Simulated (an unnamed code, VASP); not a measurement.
# AlN in two plane-wave programs

Wanted: the spread between two codes on one cell, functional and k mesh. The cell is taken from a series of runs on this material, whose earlier steps may have relaxed, scaled, displaced or heated it; both programs get it as it stands.

Main program and level: unnamed code; plane waves, with VASP 6.6.1 beside it; PBE.

### 1. The starting structure

Symmetry: Fm-3m, No. 225, cubic system. The conventional cell has a = 3.956 Å, b = 3.956 Å, c = 3.956 Å, α = 90.00°, β = 90.00°, γ = 90.00°. Nearest to Al lie 6 N at 1.98 Å. N has 6 Al at 1.98 Å nearest. Farther neighbours and most contacts between anions are not listed.

Structure file:

```cif
data_structure
_symmetry_space_group_name_H-M 'Fm-3m'
_symmetry_Int_Tables_number 225
_cell_length_a 3.9560
_cell_length_b 3.9560
_cell_length_c 3.9560
_cell_angle_alpha 90.000
_cell_angle_beta 90.000
_cell_angle_gamma 90.000
_cell_volume 61.91
loop_
_atom_site_label
_atom_site_type_symbol
_atom_site_symmetry_multiplicity
_atom_site_Wyckoff_symbol
_atom_site_fract_x
_atom_site_fract_y
_atom_site_fract_z
_atom_site_occupancy
Al1 Al 4 a 0.00000 0.00000 0.00000 1
N1 N 4 b 0.50000 0.00000 0.00000 1
```

### 2. VASP: dielectric response, PBE

The response to a field tests empty states and converges slowly with the mesh.

Lines of VASP's logs that name or quote its potential files are left out.

INCAR

```
SYSTEM = AlN
PREC = Accurate
ENCUT = 520
EDIFF = 1E-08
NELM = 120
ISMEAR = 0
SIGMA = 0.01
LREAL = .FALSE.
ALGO = Normal
GGA = PE
NBANDS = 10
LORBIT = 11
LWAVE = .FALSE.
LCHARG = .FALSE.
ISIF = 2
LEPSILON = .TRUE.
LASPH = .TRUE.
GGA_COMPAT = .FALSE.
EFERMI = MIDGAP
```

POSCAR

```
AlN
1.0
    0.0000000000      1.9780000000      1.9780000000
    1.9780000000      0.0000000000      1.9780000000
    1.9780000000      1.9780000000      0.0000000000
Al N
1 1
Direct
    0.0000000000      0.0000000000      0.0000000000
    0.5000000000      0.5000000000      0.5000000000
```

KPOINTS

```
Automatic mesh
0
Gamma
10 10 10
0 0 0
```

Potentials, in the order of the species: Al and N (PBE family, release 64).

Started as:

```console
$ mpirun -np 1 vasp_std
```

Numbers of over 12 decimals in the logs are rounded to 6 here.

The log of the run:

```text
[banner, memory and clock lines left out]
running    1 mpi-ranks, on    1 nodes
 distrk:  each k-point on    1 cores,    1 groups
 distr:  one band on    1 cores,    1 groups

 POSCAR found type information on POSCAR AlN
 POSCAR found :  2 types and       2 ions
 LDA part: xc-table for (Slater+PW92), standard interpolation
 POSCAR, INCAR and KPOINTS ok, starting setup
 FFT: planning ... GRIDC
 FFT: planning ... GRID_SOFT
 FFT: planning ... GRID
 WAVECAR not read
 entering main loop
       N       E                     dE             d eps       ncg     rms          rms(c)
DAV:   1     0.954948971115E+01    0.95495E+01   -0.42280E+03   996   0.699E+02
DAV:   2    -0.156750312485E+02   -0.25225E+02   -0.23844E+02  1130   0.145E+02
DAV:   3    -0.162528224199E+02   -0.57779E+00   -0.57673E+00  1118   0.207E+01
DAV:   4    -0.162549506316E+02   -0.21282E-02   -0.21280E-02  1086   0.133E+00
DAV:   5    -0.162549660028E+02   -0.15371E-04   -0.15371E-04  1078   0.107E-01    0.788E+00
DAV:   6    -0.144735031443E+02    0.17815E+01   -0.74019E+00  1006   0.161E+01    0.288E+00
DAV:   7    -0.144498914410E+02    0.23612E-01   -0.21960E-01  1064   0.358E+00    0.185E+00
DAV:   8    -0.144448734175E+02    0.50180E-02   -0.13895E-02   966   0.113E+00    0.332E-01
DAV:   9    -0.144446126087E+02    0.26081E-03   -0.11341E-03  1068   0.227E-01    0.156E-01
DAV:  10    -0.144446647080E+02   -0.52099E-04   -0.11315E-04  1058   0.852E-02    0.430E-02
DAV:  11    -0.144446596997E+02    0.50082E-05   -0.17264E-05  1088   0.256E-02    0.682E-03
DAV:  12    -0.144446594906E+02    0.20910E-06   -0.56655E-07  1062   0.694E-03    0.119E-03
DAV:  13    -0.144446594553E+02    0.35313E-07   -0.82656E-09   838   0.700E-04    0.264E-04
DAV:  14    -0.144446594513E+02    0.40292E-08   -0.49630E-10   536   0.207E-04
   1 F= -.14444659E+02 E0= -.14444659E+02  d E =0.000000E+00
 Linear response reoptimize wavefunctions to high precision
DAV:   1    -0.144446594595E+02   -0.82058E-08   -0.18080E-10   574   0.100E-04
DAV:   2    -0.144446594595E+02   -0.14495E-10   -0.79663E-12   514   0.373E-05
 Linear response G [H, r] |phi>, progress :
  Direction:   1
       N       E                     dE             d eps       ncg     rms
RMM:   1    -0.354551903176E+02   -0.35455E+02    0.14975E+01  2227   0.507E+01
RMM:   2    -0.320810847351E+02    0.33741E+01   -0.14501E+00  1495   0.105E+01
RMM:   3    -0.320907727041E+02   -0.96880E-02   -0.16445E-02  1550   0.935E-01
RMM:   4    -0.320910002873E+02   -0.22758E-03   -0.14199E-04  1620   0.977E-02
RMM:   5    -0.320910020843E+02   -0.17970E-05   -0.34185E-06  1638   0.127E-02
RMM:   6    -0.320910021389E+02   -0.54630E-07   -0.56001E-07  1674   0.200E-03
RMM:   7    -0.320910021452E+02   -0.62751E-08   -0.14694E-06  1601   0.661E-04
RMM:   8    -0.320910022456E+02   -0.10034E-06   -0.88881E-06  1308   0.481E-04
RMM:   9    -0.320910022295E+02    0.16004E-07   -0.83611E-07  1175   0.468E-04
RMM:  10    -0.320910022332E+02   -0.36247E-08    0.74344E-07  1055   0.468E-04
RMM:  11    -0.320910022349E+02   -0.17776E-08   -0.11864E-05   898   0.468E-04
 Linear response G [H, r] |phi>, progress :
  Direction:   2
       N       E                     dE             d eps       ncg     rms
RMM:   1    -0.350342480457E+02   -0.35034E+02   -0.10330E+01  2226   0.486E+01
RMM:   2    -0.317079779418E+02    0.33263E+01   -0.11686E+00  1489   0.986E+00
RMM:   3    -0.317182535440E+02   -0.10276E-01   -0.11025E-02  1547   0.833E-01
RMM:   4    -0.317184421709E+02   -0.18863E-03   -0.10190E-04  1624   0.873E-02
RMM:   5    -0.317184434781E+02   -0.13072E-05   -0.26524E-06  1644   0.109E-02
RMM:   6    -0.317184435140E+02   -0.35914E-07   -0.99878E-07  1677   0.165E-03
RMM:   7    -0.317184435171E+02   -0.30327E-08   -0.12029E-06  1577   0.512E-04
RMM:   8    -0.317184435666E+02   -0.49569E-07   -0.25156E-07  1312   0.363E-04
RMM:   9    -0.317184435644E+02    0.22499E-08   -0.41614E-07  1183   0.355E-04
RMM:  10    -0.317184435647E+02   -0.31577E-09   -0.15541E-06  1039   0.354E-04
RMM:  11    -0.317184435620E+02    0.26600E-08    0.32432E-07   867   0.355E-04
 Linear response G [H, r] |phi>, progress :
  Direction:   3
       N       E                     dE             d eps       ncg     rms
RMM:   1    -0.206098227913E+02   -0.20610E+02    0.15160E+02  2031   0.490E+01
RMM:   2    -0.237215344666E+02   -0.31117E+01   -0.10103E+00  1485   0.864E+00
RMM:   3    -0.237281259744E+02   -0.65915E-02   -0.10194E-02  1526   0.750E-01
RMM:   4    -0.237282426431E+02   -0.11667E-03   -0.10481E-04  1589   0.805E-02
RMM:   5    -0.237282440350E+02   -0.13919E-05   -0.19860E-06  1575   0.105E-02
RMM:   6    -0.237282440655E+02   -0.30486E-07    0.23559E-06  1599   0.156E-03
RMM:   7    -0.237282440653E+02    0.18701E-09    0.33046E-07  1455   0.415E-04
RMM:   8    -0.237282440677E+02   -0.23709E-08   -0.53517E-06  1238   0.260E-04
RMM:   9    -0.237282440700E+02   -0.23041E-08   -0.24513E-07  1129   0.248E-04
RMM:  10    -0.237282440703E+02   -0.29842E-09   -0.14335E-06   988   0.248E-04
RMM:  11    -0.237282440704E+02   -0.16301E-09   -0.60811E-06   810   0.248E-04
 Linear response to external field (no local field effect), progress :
  Direction:   1
       N       E                     dE             d eps       ncg     rms          rms(c)
RMM:   1    -0.210139186237E+00   -0.21014E+00   -0.72048E-01  2078   0.219E+00
RMM:   2    -0.211541642871E+00   -0.14025E-02   -0.11536E-03  1521   0.218E-01
RMM:   3    -0.211556772223E+00   -0.15129E-04   -0.13080E-05  1525   0.220E-02
RMM:   4    -0.211556982679E+00   -0.21046E-06   -0.24500E-07  1570   0.278E-03
RMM:   5    -0.211556986448E+00   -0.37684E-08   -0.57118E-09  1413   0.421E-04
 change of polarisation eV/A/(eV/A) component  1 :     0.423     0.193     0.036
 dielectric tensor                  component  1 :     5.947     2.256     0.416
 Linear response to external field (no local field effect), progress :
  Direction:   2
       N       E                     dE             d eps       ncg     rms          rms(c)
RMM:   1    -0.206943754126E+00   -0.20694E+00   -0.71071E-01  2049   0.212E+00
RMM:   2    -0.208348781559E+00   -0.14050E-02   -0.12538E-03  1520   0.227E-01
RMM:   3    -0.208364591571E+00   -0.15810E-04   -0.14199E-05  1542   0.226E-02
RMM:   4    -0.208364829651E+00   -0.23808E-06   -0.24477E-07  1575   0.273E-03
RMM:   5    -0.208364833216E+00   -0.35649E-08   -0.59884E-09  1424   0.407E-04
 change of polarisation eV/A/(eV/A) component  2 :     0.193     0.417    -0.043
 dielectric tensor                  component  2 :     2.256     5.872    -0.506
 Linear response to external field (no local field effect), progress :
  Direction:   3
       N       E                     dE             d eps       ncg     rms          rms(c)
RMM:   1    -0.100795353714E+00   -0.10080E+00   -0.26349E-01  2011   0.161E+00
RMM:   2    -0.101562287233E+00   -0.76693E-03   -0.52666E-04  1497   0.151E-01
RMM:   3    -0.101568552772E+00   -0.62655E-05   -0.45635E-06  1510   0.137E-02
RMM:   4    -0.101568618173E+00   -0.65402E-07   -0.75776E-08  1500   0.171E-03
RMM:   5    -0.101568619384E+00   -0.12110E-08   -0.16952E-09  1355   0.236E-04
 change of polarisation eV/A/(eV/A) component  3 :     0.036    -0.043     0.203
 dielectric tensor                  component  3 :     0.416    -0.506     3.375
 Linear response to external field, progress :
  Direction:   1
       N       E                     dE             d eps       ncg     rms          rms(c)
RMM:   1    -0.172689836336E+00   -0.17269E+00   -0.56553E-01  4438   0.197E+00
RMM:   2    -0.173817438469E+00   -0.11276E-02   -0.98340E-04  3257   0.198E-01    0.621E-01
RMM:   3    -0.171724782008E+00    0.20927E-02   -0.17772E-03  3226   0.303E-01    0.378E-01
RMM:   4    -0.180565982701E+00   -0.88412E-02   -0.24734E-03  3263   0.370E-01    0.618E-02
RMM:   5    -0.182260294369E+00   -0.16943E-02   -0.49626E-05  3282   0.593E-02    0.709E-03
RMM:   6    -0.182344872549E+00   -0.84578E-04   -0.33301E-07  3383   0.569E-03    0.336E-03
RMM:   7    -0.182397745581E+00   -0.52873E-04   -0.12186E-07  3367   0.349E-03    0.180E-04
RMM:   8    -0.182398602511E+00   -0.85693E-06   -0.56880E-10  3402   0.180E-04    0.899E-05
RMM:   9    -0.182399654934E+00   -0.10524E-05   -0.25442E-10  2936   0.127E-04    0.687E-06
 change of polarisation eV/A/(eV/A) component  1 :     0.336     0.117     0.033
 dielectric tensor                  component  1 :     4.930     1.371     0.390
 Linear response to external field, progress :
  Direction:   2
       N       E                     dE             d eps       ncg     rms          rms(c)
RMM:   1    -0.172595512583E+00   -0.17260E+00   -0.56459E-01  4457   0.198E+00
RMM:   2    -0.173817526075E+00   -0.12220E-02   -0.97679E-04  3261   0.199E-01    0.621E-01
RMM:   3    -0.171725510346E+00    0.20920E-02   -0.17778E-03  3235   0.303E-01    0.378E-01
RMM:   4    -0.180565996297E+00   -0.88405E-02   -0.24742E-03  3270   0.370E-01    0.618E-02
RMM:   5    -0.182260012257E+00   -0.16940E-02   -0.49586E-05  3290   0.593E-02    0.709E-03
RMM:   6    -0.182345001551E+00   -0.84989E-04   -0.33370E-07  3387   0.570E-03    0.336E-03
RMM:   7    -0.182397739566E+00   -0.52738E-04   -0.12205E-07  3384   0.349E-03    0.180E-04
RMM:   8    -0.182398607696E+00   -0.86813E-06   -0.74573E-10  3402   0.179E-04    0.894E-05
RMM:   9    -0.182399643774E+00   -0.10361E-05   -0.45111E-10  2941   0.124E-04    0.637E-06
 change of polarisation eV/A/(eV/A) component  2 :     0.105     0.336     0.001
 dielectric tensor                  component  2 :     1.227     4.930     0.010
 Linear response to external field, progress :
  Direction:   3
       N       E                     dE             d eps       ncg     rms          rms(c)
RMM:   1    -0.172592942991E+00   -0.17259E+00   -0.56456E-01  4454   0.198E+00
RMM:   2    -0.173817652849E+00   -0.12247E-02   -0.97298E-04  3262   0.199E-01    0.621E-01
RMM:   3    -0.171725617372E+00    0.20920E-02   -0.17772E-03  3234   0.303E-01    0.378E-01
RMM:   4    -0.180565919653E+00   -0.88403E-02   -0.24732E-03  3271   0.370E-01    0.618E-02
RMM:   5    -0.182259972477E+00   -0.16941E-02   -0.49560E-05  3288   0.592E-02    0.709E-03
RMM:   6    -0.182345017295E+00   -0.85045E-04   -0.33371E-07  3389   0.570E-03    0.336E-03
RMM:   7    -0.182397739805E+00   -0.52723E-04   -0.12203E-07  3377   0.349E-03    0.180E-04
RMM:   8    -0.182398606864E+00   -0.86706E-06   -0.68906E-10  3405   0.179E-04    0.894E-05
RMM:   9    -0.182399643215E+00   -0.10364E-05   -0.15006E-10  2929   0.124E-04    0.637E-06
 change of polarisation eV/A/(eV/A) component  3 :     0.018     0.083     0.336
 dielectric tensor                  component  3 :     0.207     0.966     4.930
 Born effective charges drift removed
```

Parts of OUTCAR (step 2):

```text
ion  position               nearest neighbor table
   1  0.000  0.000  0.000-   2 1.98   2 1.98   2 1.98   2 1.98   2 1.98   2 1.98
   2  0.500  0.500  0.500-   1 1.98   1 1.98   1 1.98   1 1.98   1 1.98   1 1.98

  LATTYP: Found a face centered cubic cell.
 ALAT       =     3.9560000000

 Subroutine GETGRP returns: Found 48 space group operations
 (whereof 48 operations were pure point group operations)

The static configuration has the point symmetry O_h .

 Found     47 irreducible k-points:

   k-points           NKPTS =     47   k-points in BZ     NKDIM =     47   number of bands    NBANDS=     10

   dimension x,y,z NGX =    24 NGY =   24 NGZ =   24
   dimension x,y,z NGXF=    48 NGYF=   48 NGZF=   48

   ENCUT  =  520.0 eV  38.22 Ry    6.18 a.u.   5.20  5.20  5.20*2*pi/ulx,y,z

   NELECT =       8.0000    total number of electrons

 k-points in reciprocal lattice and weights: Automatic mesh
   0.00000000  0.00000000  0.00000000       0.001
   0.10000000  0.00000000  0.00000000       0.008
   0.20000000  0.00000000  0.00000000       0.008
   0.30000000  0.00000000  0.00000000       0.008
   0.40000000  0.00000000  0.00000000       0.008
   0.50000000  0.00000000  0.00000000       0.004
   0.10000000  0.10000000  0.00000000       0.006
   0.20000000  0.10000000  0.00000000       0.024
   0.30000000  0.10000000  0.00000000       0.024
[...]
-0.30000000  0.40000000  0.20000000       0.024
  -0.30000000  0.50000000  0.20000000       0.012

 average (electrostatic) potential at core
       1 -68.1284       2 -56.0522

  Total        2.4370755      2.4370755      2.4370755      0.0000000     -0.0000000     -0.0000000
  in kB      252.2729610    252.2729610    252.2729610      0.0000000     -0.0000000     -0.0000000
  external PRESSURE =     252.2729610 kB  Pullay stress =       0.0000000 kB

  energy-cutoff  :      520.00
  volume of cell :       15.48
      direct lattice vectors                 reciprocal lattice vectors
     0.000000000  1.978000000  1.978000000    -0.252780586  0.252780586  0.252780586
     1.978000000  0.000000000  1.978000000     0.252780586 -0.252780586  0.252780586
     1.978000000  1.978000000  0.000000000     0.252780586  0.252780586 -0.252780586

 POSITION                                       TOTAL-FORCE (eV/Angst)
 -----------------------------------------------------------------------------------
      0.00000      0.00000      0.00000         0.000000      0.000000      0.000000
      1.97800      1.97800      1.97800         0.000000     -0.000000     -0.000000
 -----------------------------------------------------------------------------------
    total drift:                               -0.000000     -0.000000      0.000000

 MACROSCOPIC STATIC DIELECTRIC TENSOR (including local field effects in DFT)
 ------------------------------------------------------
           4.929873    -0.000000    -0.000000
           0.000000     4.929873    -0.000000
           0.000000     0.000000     4.929873
 ------------------------------------------------------

 PIEZOELECTRIC TENSOR (including local field effects)  for field in x, y, z        (C/m^2)
          XX          YY          ZZ          XY          YZ          ZX
  --------------------------------------------------------------------------------
  x     0.00000     0.00000     0.00000     0.00000     0.00000     0.00000
  y     0.00000     0.00000     0.00000     0.00000     0.00000     0.00000
  z     0.00000     0.00000     0.00000     0.00000     0.00000     0.00000

 BORN EFFECTIVE CHARGES (including local field effects) (in |e|, cummulative output)
 ---------------------------------------------------------------------------------
 ion    1
    1     2.90892     0.00000    -0.00000
    2     0.00000     2.90892    -0.00000
    3    -0.00000     0.00000     2.90892
 ion    2
    1    -2.90892    -0.00000     0.00000
    2     0.00000    -2.90892     0.00000
    3     0.00000    -0.00000    -2.90892
```

[end of part 1 of 2]

[Lines on the potential files, build, host, timing and source positions are cut from VASP's logs without a mark.]

[Logs are printed without paths, hosts, clocks, repeated set-up lines and the standing remarks that a program may print on its own settings, such as how far it seeks lower states.]

[Hosts, paths, dates, database ids (printed as entryN), source tags and the programs' standing remarks are cut or masked in the printed files.]

[VASP runs that did not converge can be left out without a line of their own.]
